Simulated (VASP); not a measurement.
# Hf7CuO15 (a cell with a defect) in VASP: a series of runs

Hf7CuO15 (a cell with a defect) is run at these levels: PBE; tasks: single point.

Program: VASP 6.6.1. These are calculated values, not measurements. Logs are shortened: lines on timing, memory, paths and dates and some standing lists are left out, and cuts for length are marked.

## 1. The cell of the first run

The cell holds a defect, 23 atoms: a = 7.192 Å, b = 7.352 Å, c = 7.330 Å, α = 58.66°, β = 60.82°, γ = 60.52°.

## 2. Single point, PBE

INCAR reads:

```
SYSTEM = Hf7CuO15
PREC = Accurate ; ENCUT = 520
EDIFF = 1E-6 ; ISMEAR = 0
SIGMA = 0.01 ; LREAL = .FALSE.
LASPH = .TRUE. ; NELM = 120
ALGO = Normal ; ISIF = 2
LWAVE = .FALSE. ; LCHARG = .FALSE.
GGA = PE ; NBANDS = 102
NELECT = 172.0 ; GGA_COMPAT = .FALSE.
```

KPOINTS reads:

```
Automatic mesh
0
Gamma
  1 1 1
  0.25 0.25 0.25
```

POSCAR reads:

```
Hf7CuO15
1.0
    0.0000000000      5.0697034800      5.1017273300
    5.2943205200      0.0000000000      5.1017273300
    5.2943205200      5.0697034800      0.0000000000
Hf Cu O
7 1 15
Direct
    0.2368629000      0.0031512100      0.0294327900
    0.2694469100      0.4705672100      0.9968487900
    0.7694469100      0.9705672100      0.4968487900
    0.2205672100      0.0194469100      0.5131371000
    0.7205672100      0.5194469100      0.0131371000
    0.2531512100      0.4868629000      0.4805530900
    0.7531512100      0.9868629000      0.9805530900
    0.7368629000      0.5031512100      0.5294327900
    0.0426738800      0.3404727000      0.0249533900
    0.5426738800      0.8404727000      0.5249533900
    0.4080999800      0.4750466100      0.6595273000
    0.9080999800      0.9750466100      0.1595273000
    0.1116944200      0.3781448800      0.3510956400
    0.6116944200      0.8781448800      0.8510956400
    0.3409349400      0.6489043600      0.1218551200
    0.8409349400      0.1489043600      0.6218551200
    0.1281448800      0.8616944200      0.4090650600
    0.6281448800      0.3616944200      0.9090650600
    0.3989043600      0.0909349400      0.1383055800
    0.8989043600      0.5909349400      0.6383055800
    0.2250466100      0.1580999800      0.7073261200
    0.0904727000      0.7926738800      0.8419000200
    0.5904727000      0.2926738800      0.3419000200
```

Potentials or basis: VASP PAW PBE potentials, release 64 (Hf_pv, Cu, O).

Run with:

```
$ cat potpaw_PBE.64/Hf_pv/POTCAR potpaw_PBE.64/Cu/POTCAR potpaw_PBE.64/O/POTCAR > POTCAR
$ mpirun -np 1 vasp_std > vasp.out
```

OUTCAR:

```text
SYSTEM = Hf7CuO15
   PREC = Accurate
   ENCUT = 520
   EDIFF = 1E-6
   ISMEAR = 0
   LREAL = .FALSE.
   LASPH = .TRUE.
   NELM = 120
   ISIF = 2
   GGA = PE
   NELECT = 172.0

 ion  position               nearest neighbor table
   1  0.237  0.003  0.029-  21 2.05  15 2.13  19 2.14  12 2.15   9 2.16  17 2.26  14 2.28   3 3.44
                             2 3.44   7 3.50   6 3.50   5 3.55   4 3.55   6 3.73   7 3.73   4 3.78
   2  0.269  0.471  0.997-  22 2.05  13 2.13  18 2.14   9 2.15  11 2.16  19 2.26  15 2.28   1 3.44
                             5 3.50   4 3.50   6 3.55   7 3.55   4 3.73   5 3.73   7 3.78   6 3.78
   3  0.769  0.971  0.497-  23 2.05  14 2.13  17 2.14  10 2.15  12 2.16  20 2.26  16 2.28   1 3.44
                             4 3.50   5 3.50   7 3.55   6 3.55   5 3.73   4 3.73   6 3.78   7 3.78
   4  0.221  0.019  0.513-  10 2.05  17 2.13  13 2.14  22 2.15  21 2.16  16 2.26  19 2.28   6 3.44
                             7 3.44   3 3.50   2 3.50   1 3.55   3 3.73   2 3.73   1 3.78
   5  0.721  0.519  0.013-   9 2.05  18 2.13  14 2.14  23 2.15  15 2.26  20 2.28   7 3.44   6 3.44
                             2 3.50   3 3.50   1 3.55   2 3.73   3 3.73   1 3.78
   6  0.253  0.487  0.481-  11 2.05  20 2.13  15 2.14  21 2.15  23 2.16  13 2.26  17 2.28   4 3.44
                             5 3.44   1 3.50   2 3.55   3 3.55   1 3.73   3 3.78   2 3.78
   7  0.753  0.987  0.981-  12 2.05  19 2.13  16 2.14  22 2.16  14 2.26  18 2.28   5 3.44   4 3.44
                             1 3.50   3 3.55   2 3.55   1 3.73   2 3.78   3 3.78
   8  0.737  0.503  0.529-  16 2.13  20 2.14  11 2.15  10 2.16  18 2.26  13 2.28
   9  0.043  0.340  0.025-   5 2.05   2 2.15   1 2.16
  10  0.543  0.840  0.525-   4 2.05   3 2.15   8 2.16
  11  0.408  0.475  0.660-   6 2.05   8 2.15   2 2.16
  12  0.908  0.975  0.160-   7 2.05   1 2.15   3 2.16
  13  0.112  0.378  0.351-   2 2.13   4 2.14   6 2.26   8 2.28
  14  0.612  0.878  0.851-   3 2.13   5 2.14   7 2.26   1 2.28
  15  0.341  0.649  0.122-   1 2.13   6 2.14   5 2.26   2 2.28
  16  0.841  0.149  0.622-   8 2.13   7 2.14   4 2.26   3 2.28
  17  0.128  0.862  0.409-   4 2.13   3 2.14   1 2.26   6 2.28
  18  0.628  0.362  0.909-   5 2.13   2 2.14   8 2.26   7 2.28
  19  0.399  0.091  0.138-   7 2.13   1 2.14   2 2.26   4 2.28
  20  0.899  0.591  0.638-   6 2.13   8 2.14   3 2.26   5 2.28
  21  0.225  0.158  0.707-   1 2.05   6 2.15   4 2.16
  22  0.090  0.793  0.842-   2 2.05   4 2.15   7 2.16
  23  0.590  0.293  0.342-   3 2.05   5 2.15   6 2.16

  LATTYP: Found a face centered orthorhombic cell.
 ALAT       =    10.1394069600
 B/A-ratio  =     1.0063167107
 C/A-ratio  =     1.0443057549

  Lattice vectors:

 A1 = (  -5.2943205200,   0.0000000000,  -5.1017273300)
 A2 = (  -5.2943205200,   5.0697034800,   0.0000000000)
 A3 = (   0.0000000000,   5.0697034800,  -5.1017273300)

Analysis of symmetry for initial positions (statically):
=====================================================================
 Subroutine PRICEL returns:
 Original cell was already a primitive cell.

[... 158 lines left out ...]
   EFERMI_NEDOS =   21; number of points for ismear=-14 and -15
   IALGO  =     38    algorithm
   IMIX   =      4    mixing-type and parameters
     AMIX     =   0.40;   BMIX     =  1.00
     AMIX_MAG =   1.60;   BMIX_MAG =  1.00
  volume/ion in A,a.u.               =      11.91        80.35
  Fermi-wavevector in a.u.,A,eV,Ry     =   1.401967  2.649333 26.742388  1.965510
  Thomas-Fermi vector in A             =   2.524775
   LORBIT       =      0    0 simple, 1 ext, 2 COOP (PROOUT), +10 PAW based schemes
   GGA     = PE    functional components
   LHFCALC =     F    Hartree Fock is set to
   AEXX    =    0.0000 exact exchange contribution
   IVDW    =     0    specifies the selected vdW correction
   LEPSILON=     F    determine dielectric tensor
   LRPA    =     F    only Hartree local field effects (RPA)
 non-spin polarized calculation
 Gauss-broadening in eV      SIGMA  =   0.01
  energy-cutoff  :      520.00
  volume of cell :      273.87
 maximum number of plane-waves:      7389
 NGX is ok and might be reduce to    54
   NGX = 27   NGY = 27   NGZ = 27

 number of electron     172.0000021 magnetization

 Free energy of the ion-electron system (eV)
  ---------------------------------------------------
  ext. energy  EPLUGINS =         0.00000000
  ---------------------------------------------------
  free energy    TOTEN  =      -213.36455783 eV

  energy without entropy =     -213.36455783  energy(sigma->0) =     -213.36455783

 E-fermi :   5.1972     XC(G=0): -11.3438

 val. band max:        5.1444048928   @ k =  -0.2500   0.0000   0.0000
 cond. band min:       5.2693787016   @ k =   0.0000  -0.0000  -0.2500
 fundamental gap:      0.1249738088
 Fermi energy:         5.1971860861

 k-point     1 :       0.2500    0.2500    0.2500
  band No.  band energies     occupation
      1     -27.2297      2.00000
      2     -27.1339      2.00000
      3     -27.1270      2.00000
      4     -27.0874      2.00000
      5     -27.0448      2.00000
      6     -26.9811      2.00000
[... 393 lines left out ...]
     97       8.4397      0.00000
     98       8.5569      0.00000
 [bands above 98 left out]

------------------------ aborting loop because EDIFF is reached ----------------------------------------

  FORCE on cell =-STRESS in cart. coord.  units (eV):
  Direction    XX          YY          ZZ          XY          YZ          ZX
  --------------------------------------------------------------------------------------
  -------------------------------------------------------------------------------------
  Total       -0.7986601     -2.0466747      2.8736098     -1.9138152      0.9830275      2.5608087
  in kB       -4.6723197    -11.9734520     16.8111858    -11.1961975      5.7509054     14.9812378
  external PRESSURE =       0.0551380 kB  Pullay stress =       0.0000000 kB

 VOLUME and BASIS-vectors are now :
 -----------------------------------------------------------------------------
  energy-cutoff  :      520.00
  volume of cell :      273.87
      direct lattice vectors                 reciprocal lattice vectors
     0.000000000  5.069703480  5.101727330    -0.094440825  0.098625097  0.098006022
     5.294320520  0.000000000  5.101727330     0.094440825 -0.098625097  0.098006022
     5.294320520  5.069703480  0.000000000     0.094440825  0.098625097 -0.098006022

 POSITION                                       TOTAL-FORCE (eV/Angst)
 -----------------------------------------------------------------------------------
      0.17251      1.35004      1.22449         0.012082     -0.279840      0.197676
      7.76897      6.41974      3.77535        -0.693653      0.482401      0.899789
      7.76897      6.41974      8.87708        -0.608910      0.727369     -0.245749
      2.81967      3.71966      1.22449         0.243377     -0.337104      0.478003
      2.81967      3.71966      6.32621        -3.055998     -1.693441     -1.233836
      5.12181      3.71966      3.77535         1.194553     -0.054633     -0.482139
[... 15 lines left out ...]
      8.65396      4.72685      4.50557         0.642929      0.177581     -1.023606
      3.35964      4.72685      4.50557        -0.249075     -0.386721      0.743054
 -----------------------------------------------------------------------------------
    total drift:                               -0.001064     -0.001670      0.001238

  FREE ENERGIE OF THE ION-ELECTRON SYSTEM (eV)
  ---------------------------------------------------
  free  energy   TOTEN  =      -213.3645578336 eV

  energy  without entropy=     -213.3645578336  energy(sigma->0) =     -213.36455783
```

stdout:

```text
POSCAR found type information on POSCAR HfCuO
 POSCAR found :  3 types and      23 ions
 scaLAPACK will be used
 -----------------------------------------------------------------------------
|                                                                             |
|                                                                             |
|     You have a (more or less) 'large supercell' and for larger cells it     |
|     might be more efficient to use real-space projection operators.         |
|     Therefore, try LREAL= Auto in the INCAR file.                           |
|     Mind: For very accurate calculation, you might also keep the            |
|     reciprocal projection scheme (i.e. LREAL=.FALSE.).                      |
|                                                                             |
 -----------------------------------------------------------------------------

 LDA part: xc-table for (Slater+PW92), standard interpolation
 POSCAR, INCAR and KPOINTS ok, starting setup
 FFT: planning ... GRIDC
 FFT: planning ... GRID_SOFT
 FFT: planning ... GRID
 WAVECAR not read
 entering main loop
 the old and the new charge density differ
 old charge density:   171.00000 new  172.00000
    0.132E+02
```

Wall time 4.3 min (1 thread of Intel Xeon 6975P-C (Granite Rapids), shared host); peak memory 0.46 GiB.

Results:

- Free energy: -213.3646 eV
- Largest force: 3.978 eV/Å

Forces in eV/Å, atoms in the order of the input:
```
Hf   0.012 -0.280  0.198
Hf  -0.694  0.482  0.900
Hf  -0.609  0.727 -0.246
Hf   0.243 -0.337  0.478
Hf  -3.056 -1.693 -1.234
Hf   1.195 -0.055 -0.482
Hf   0.864 -2.019  3.317
Cu   0.203 -0.508 -0.273
O    0.986 -0.217 -0.436
O    0.339 -0.936  0.579
O    0.160 -0.909 -1.407
O   -0.412 -0.245 -0.060
O   -1.380  0.381  0.561
O    0.824  1.687 -0.954
O    0.185  0.064  0.640
O   -0.262  0.991 -1.151
O   -0.170 -0.374  0.256
O    0.745  1.180 -0.298
O   -0.985  0.300 -0.409
O    1.226  1.304  0.713
O    0.192  0.664 -0.409
O    0.643  0.178 -1.024
O   -0.249 -0.387  0.743
```

Caveat: the k points lie up to 1.06 Å⁻¹ apart; the cell carries a net charge on a neutralising background, which shifts energy and pressure; the cell is charged against a uniform background, so pressure and absolute levels hang on convention; spin-orbit coupling is left out, which moves the levels of the heavy elements.

## 3. Single point, PBE

INCAR reads:

```
SYSTEM = Hf7CuO15
  PREC = Accurate
  ENCUT = 520
  EDIFF = 1E-6
  ISMEAR = 0
  SIGMA = 0.01
  LREAL = .False.
  LASPH = .True.
  NELM = 120
  ALGO = Normal
  ISIF = 2
  LWAVE = .False.
  LCHARG = .True.
  GGA = PE
  LELF = .True.
  LVHAR = .True.
  NELECT = 170.0
  NBANDS = 102
  GGA_COMPAT = .False.
```

KPOINTS is that of step 2.

POSCAR is that of step 2.

Potentials or basis: VASP PAW PBE potentials, release 64 (Hf_pv, Cu, O).

Run with:

```
$ cat potpaw_PBE.64/Hf_pv/POTCAR potpaw_PBE.64/Cu/POTCAR potpaw_PBE.64/O/POTCAR > POTCAR
$ mpirun -np 1 vasp_std > vasp.out
```

Run time: 6 min. Hardware: 1 thread of Intel Xeon 6975P-C (Granite Rapids), shared host; peak memory 0.47 GiB.

It converged, with:

- Free energy: -221.1813 eV
- Largest force: 4.261 eV/Å

Forces on the atoms (eV/Å):
```
Hf  -0.117 -0.329 -0.159
Hf  -0.172  0.704  0.874
Hf  -0.724  0.276  0.261
Hf   0.353 -0.671  0.222
Hf  -3.283 -1.893 -1.849
Hf   0.292 -0.580 -0.272
Hf   1.472 -1.699  3.620
Cu   1.329  0.532 -1.322
O    1.146 -0.487  0.043
O   -0.935  0.093  0.196
O   -0.282  0.015  0.163
O   -0.326 -0.404 -0.420
O   -0.650 -0.143  0.195
O    0.705  2.091 -0.723
O    0.093  0.428  0.392
O    0.449  0.420 -0.105
O    0.050 -0.081 -0.163
O    0.499  1.017 -0.032
O   -0.764  0.592 -0.218
O    0.508  0.263 -0.168
O   -0.150  0.381 -0.124
O    0.576 -0.106 -1.274
O   -0.071 -0.418  0.862
```

Levels at points of the mesh, in eV from the Fermi level:
| k point | band 82 | band 83 | band 84 | band 85 | band 86 | band 87 | band 88 | band 89 |
| --- | --- | --- | --- | --- | --- | --- | --- | --- |
| (0.25, 0.25, 0.25) | -0.51 | -0.43 | -0.29 | -0.01 | 0.03 | 2.08 | 4.02 | 4.12 |

Caveat: the k points lie up to 1.06 Å⁻¹ apart; the cell carries a net charge on a neutralising background, which shifts energy and pressure; the cell is charged against a uniform background, so pressure and absolute levels hang on convention; spin-orbit coupling is left out, which moves the levels of the heavy elements; semilocal functionals often make such compounds metallic where correlation or magnetic order opens a gap, which also shifts bond lengths.

## 4. Single point, PBE

INCAR reads:

```
PREC     = Accurate       # precision mode
ENCUT    = 520            # plane-wave cutoff, eV
EDIFF    = 1E-6           # SCF threshold, eV
ISMEAR   = 0              # smearing method
SIGMA    = 0.01           # smearing width, eV
LREAL    = False          # projectors in reciprocal space
LASPH    = True           # aspherical terms in the spheres
NELM     = 120            # most SCF steps
ALGO     = Normal         # electronic algorithm
ISIF     = 2              # what is computed and relaxed
LWAVE    = False          # write WAVECAR
LCHARG   = False          # write CHGCAR
GGA      = PE             # functional
NBANDS   = 102            # bands
NELECT   = 172.0        
GGA_COMPAT= False
```

KPOINTS is that of step 3.

Changes to POSCAR since step 3:

```diff
@@ -2,5 +2,5 @@
 1.0
-    0.0000000000      5.0697034800      5.1017273300
-    5.2943205200      0.0000000000      5.1017273300
-    5.2943205200      5.0697034800      0.0000000000
+    0.0000000000      5.0697034780      5.1017273329
+    5.2943205230      0.0000000000      5.1017273329
+    5.2943205230      5.0697034780      0.0000000000
 Hf Cu O
```

Run with:

```
$ cat potpaw_PBE.64/Hf_pv/POTCAR potpaw_PBE.64/Cu/POTCAR potpaw_PBE.64/O/POTCAR > POTCAR
$ mpirun -np 1 vasp_std > vasp.out
```

Run time: 4.8 min. Hardware: 1 thread of Intel Xeon 6975P-C (Granite Rapids), shared host; peak memory 0.47 GiB.

The run converged. Its results:

- Free energy: -213.3646 eV
- Largest force: 3.978 eV/Å

Forces in eV/Å, atoms in the order of the input:
```
Hf   0.012 -0.280  0.198
Hf  -0.694  0.482  0.900
Hf  -0.609  0.727 -0.246
Hf   0.243 -0.337  0.478
Hf  -3.056 -1.693 -1.234
Hf   1.195 -0.055 -0.482
Hf   0.864 -2.019  3.317
Cu   0.203 -0.508 -0.273
O    0.986 -0.217 -0.436
O    0.339 -0.936  0.579
O    0.160 -0.909 -1.407
O   -0.412 -0.245 -0.060
O   -1.380  0.381  0.561
O    0.824  1.687 -0.954
O    0.185  0.064  0.640
O   -0.262  0.991 -1.151
O   -0.170 -0.374  0.256
O    0.745  1.180 -0.298
O   -0.985  0.300 -0.409
O    1.226  1.304  0.713
O    0.192  0.664 -0.409
O    0.643  0.178 -1.024
O   -0.249 -0.387  0.743
```

Levels at points of the mesh, in eV from the Fermi level:
```csv
k point,band 83,band 84,band 85,band 86,band 87,band 88,band 89,band 90
"(0.25, 0.25, 0.25)",-1.23,-1.09,-0.48,-0.09,0.17,1.87,1.95,2.25
```

Caveat: the k points lie up to 1.06 Å⁻¹ apart; the cell carries a net charge on a neutralising background, which shifts energy and pressure; the cell is charged against a uniform background, so pressure and absolute levels hang on convention; spin-orbit coupling is left out, which moves the levels of the heavy elements.

## 5. Single point, PBE

INCAR reads:

```
PREC = Accurate
ENCUT = 520
EDIFF = 1E-6
ISMEAR = 0
SIGMA = 0.01
LREAL = False
LASPH = True
NELM = 120
ALGO = Normal
ISIF = 2
LWAVE = False
LCHARG = True
GGA = PE
LELF = True
LVHAR = True
NELECT = 170.0
NBANDS = 102
GGA_COMPAT = False
```

KPOINTS is that of step 4.

POSCAR is that of step 4.

Run with:

```
$ cat potpaw_PBE.64/Hf_pv/POTCAR potpaw_PBE.64/Cu/POTCAR potpaw_PBE.64/O/POTCAR > POTCAR
$ mpirun -np 1 vasp_std > vasp.out
```

Run time: 7.5 min. Hardware: 1 thread of Intel Xeon 6975P-C (Granite Rapids), shared host; peak memory 0.48 GiB.

The run converged. Its results:

```
Free energy   : -221.1813 eV
Largest force : 4.261 eV/Å
```

Forces in eV/Å, atoms in the order of the input:
```
Hf  -0.117 -0.329 -0.159
Hf  -0.172  0.704  0.874
Hf  -0.724  0.276  0.261
Hf   0.353 -0.671  0.222
Hf  -3.283 -1.893 -1.849
Hf   0.292 -0.580 -0.272
Hf   1.472 -1.699  3.620
Cu   1.329  0.532 -1.322
O    1.146 -0.487  0.043
O   -0.935  0.093  0.196
O   -0.282  0.015  0.163
O   -0.326 -0.404 -0.420
O   -0.650 -0.143  0.195
O    0.705  2.091 -0.723
O    0.093  0.428  0.392
O    0.449  0.420 -0.105
O    0.050 -0.081 -0.163
O    0.499  1.017 -0.032
O   -0.764  0.592 -0.218
O    0.508  0.263 -0.168
O   -0.150  0.381 -0.124
O    0.576 -0.106 -1.274
O   -0.071 -0.418  0.862
```

Levels at points of the mesh, in eV from the Fermi level:
| k point | band 83 | band 84 | band 85 | band 86 | band 87 | band 88 |
| --- | --- | --- | --- | --- | --- | --- |
| (0.25, 0.25, 0.25) | -0.43 | -0.29 | -0.01 | 0.03 | 2.08 | 4.02 |

Caveat: the k points lie up to 1.06 Å⁻¹ apart; the cell carries a net charge on a neutralising background, which shifts energy and pressure; the cell is charged against a uniform background, so pressure and absolute levels hang on convention; spin-orbit coupling is left out, which moves the levels of the heavy elements; semilocal functionals often make such compounds metallic where correlation or magnetic order opens a gap, which also shifts bond lengths.

[end of part 1 of 2]
